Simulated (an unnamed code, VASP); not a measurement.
One calculation of ZnPt3, two programs

```
CELL_PARAMETERS angstrom
3.80566 0.00000 0.00000
0.00000 3.80566 0.00000
0.00000 0.00000 4.12344
ATOMIC_POSITIONS crystal
Zn 0.00000 0.00000 0.00000
Pt 0.00000 0.50000 0.50000
Pt 0.50000 0.00000 0.50000
Pt 0.50000 0.50000 0.00000
```

Alike in both runs: task single point; functional PBEsol; k mesh 12 × 12 × 12; occupations gaussian, width 0.15 eV; no spin polarisation.

|  | VASP | unnamed code |
| --- | --- | --- |
| version | VASP 6.6.1 | unnamed code |
| potentials or method | VASP PAW PBE potentials, release 64 (Zn, Pt), cutoff 520 eV | scalar-relativistic, plane waves, PAW |
| valence electrons in the cell | 42 | 66 |

|  | VASP | unnamed code | unnamed code less VASP |
| --- | --- | --- | --- |
| gap on the k mesh at the Fermi level (eV) | none | none | - |
| pressure (GPa) | -5.2 | -5.2 | +0.01 |
| traceless stress, the component that is largest in VASP (GPa) | -6.09 | -6.09 | -0.009 |

VASP's potentials were made for PBE, not for PBEsol. A gap of «none» marks a metal or a gap that the smearing closes. With one functional, cell and mesh, what is left measures potentials, basis and numerics. VASP's potentials hold 42 valence electrons a cell and the unnamed code's 66, so a difference there can come from the potentials and not from the codes.

Spin-orbit coupling is off throughout.

How long it took:

- unnamed code: 12 s of wall time on 2 threads of an Arm Neoverse V2, started by `dft run input.yaml --threads 2 --pin off --max-ram 4096MiB --backend cpu --events-out ev --progress --plain --runs-dir out`.

Each time is that of a single run on a host shared with other jobs, which can slow it. A time includes anything else that the run computed. The unnamed code was a development build. These times show the scale of the cost.
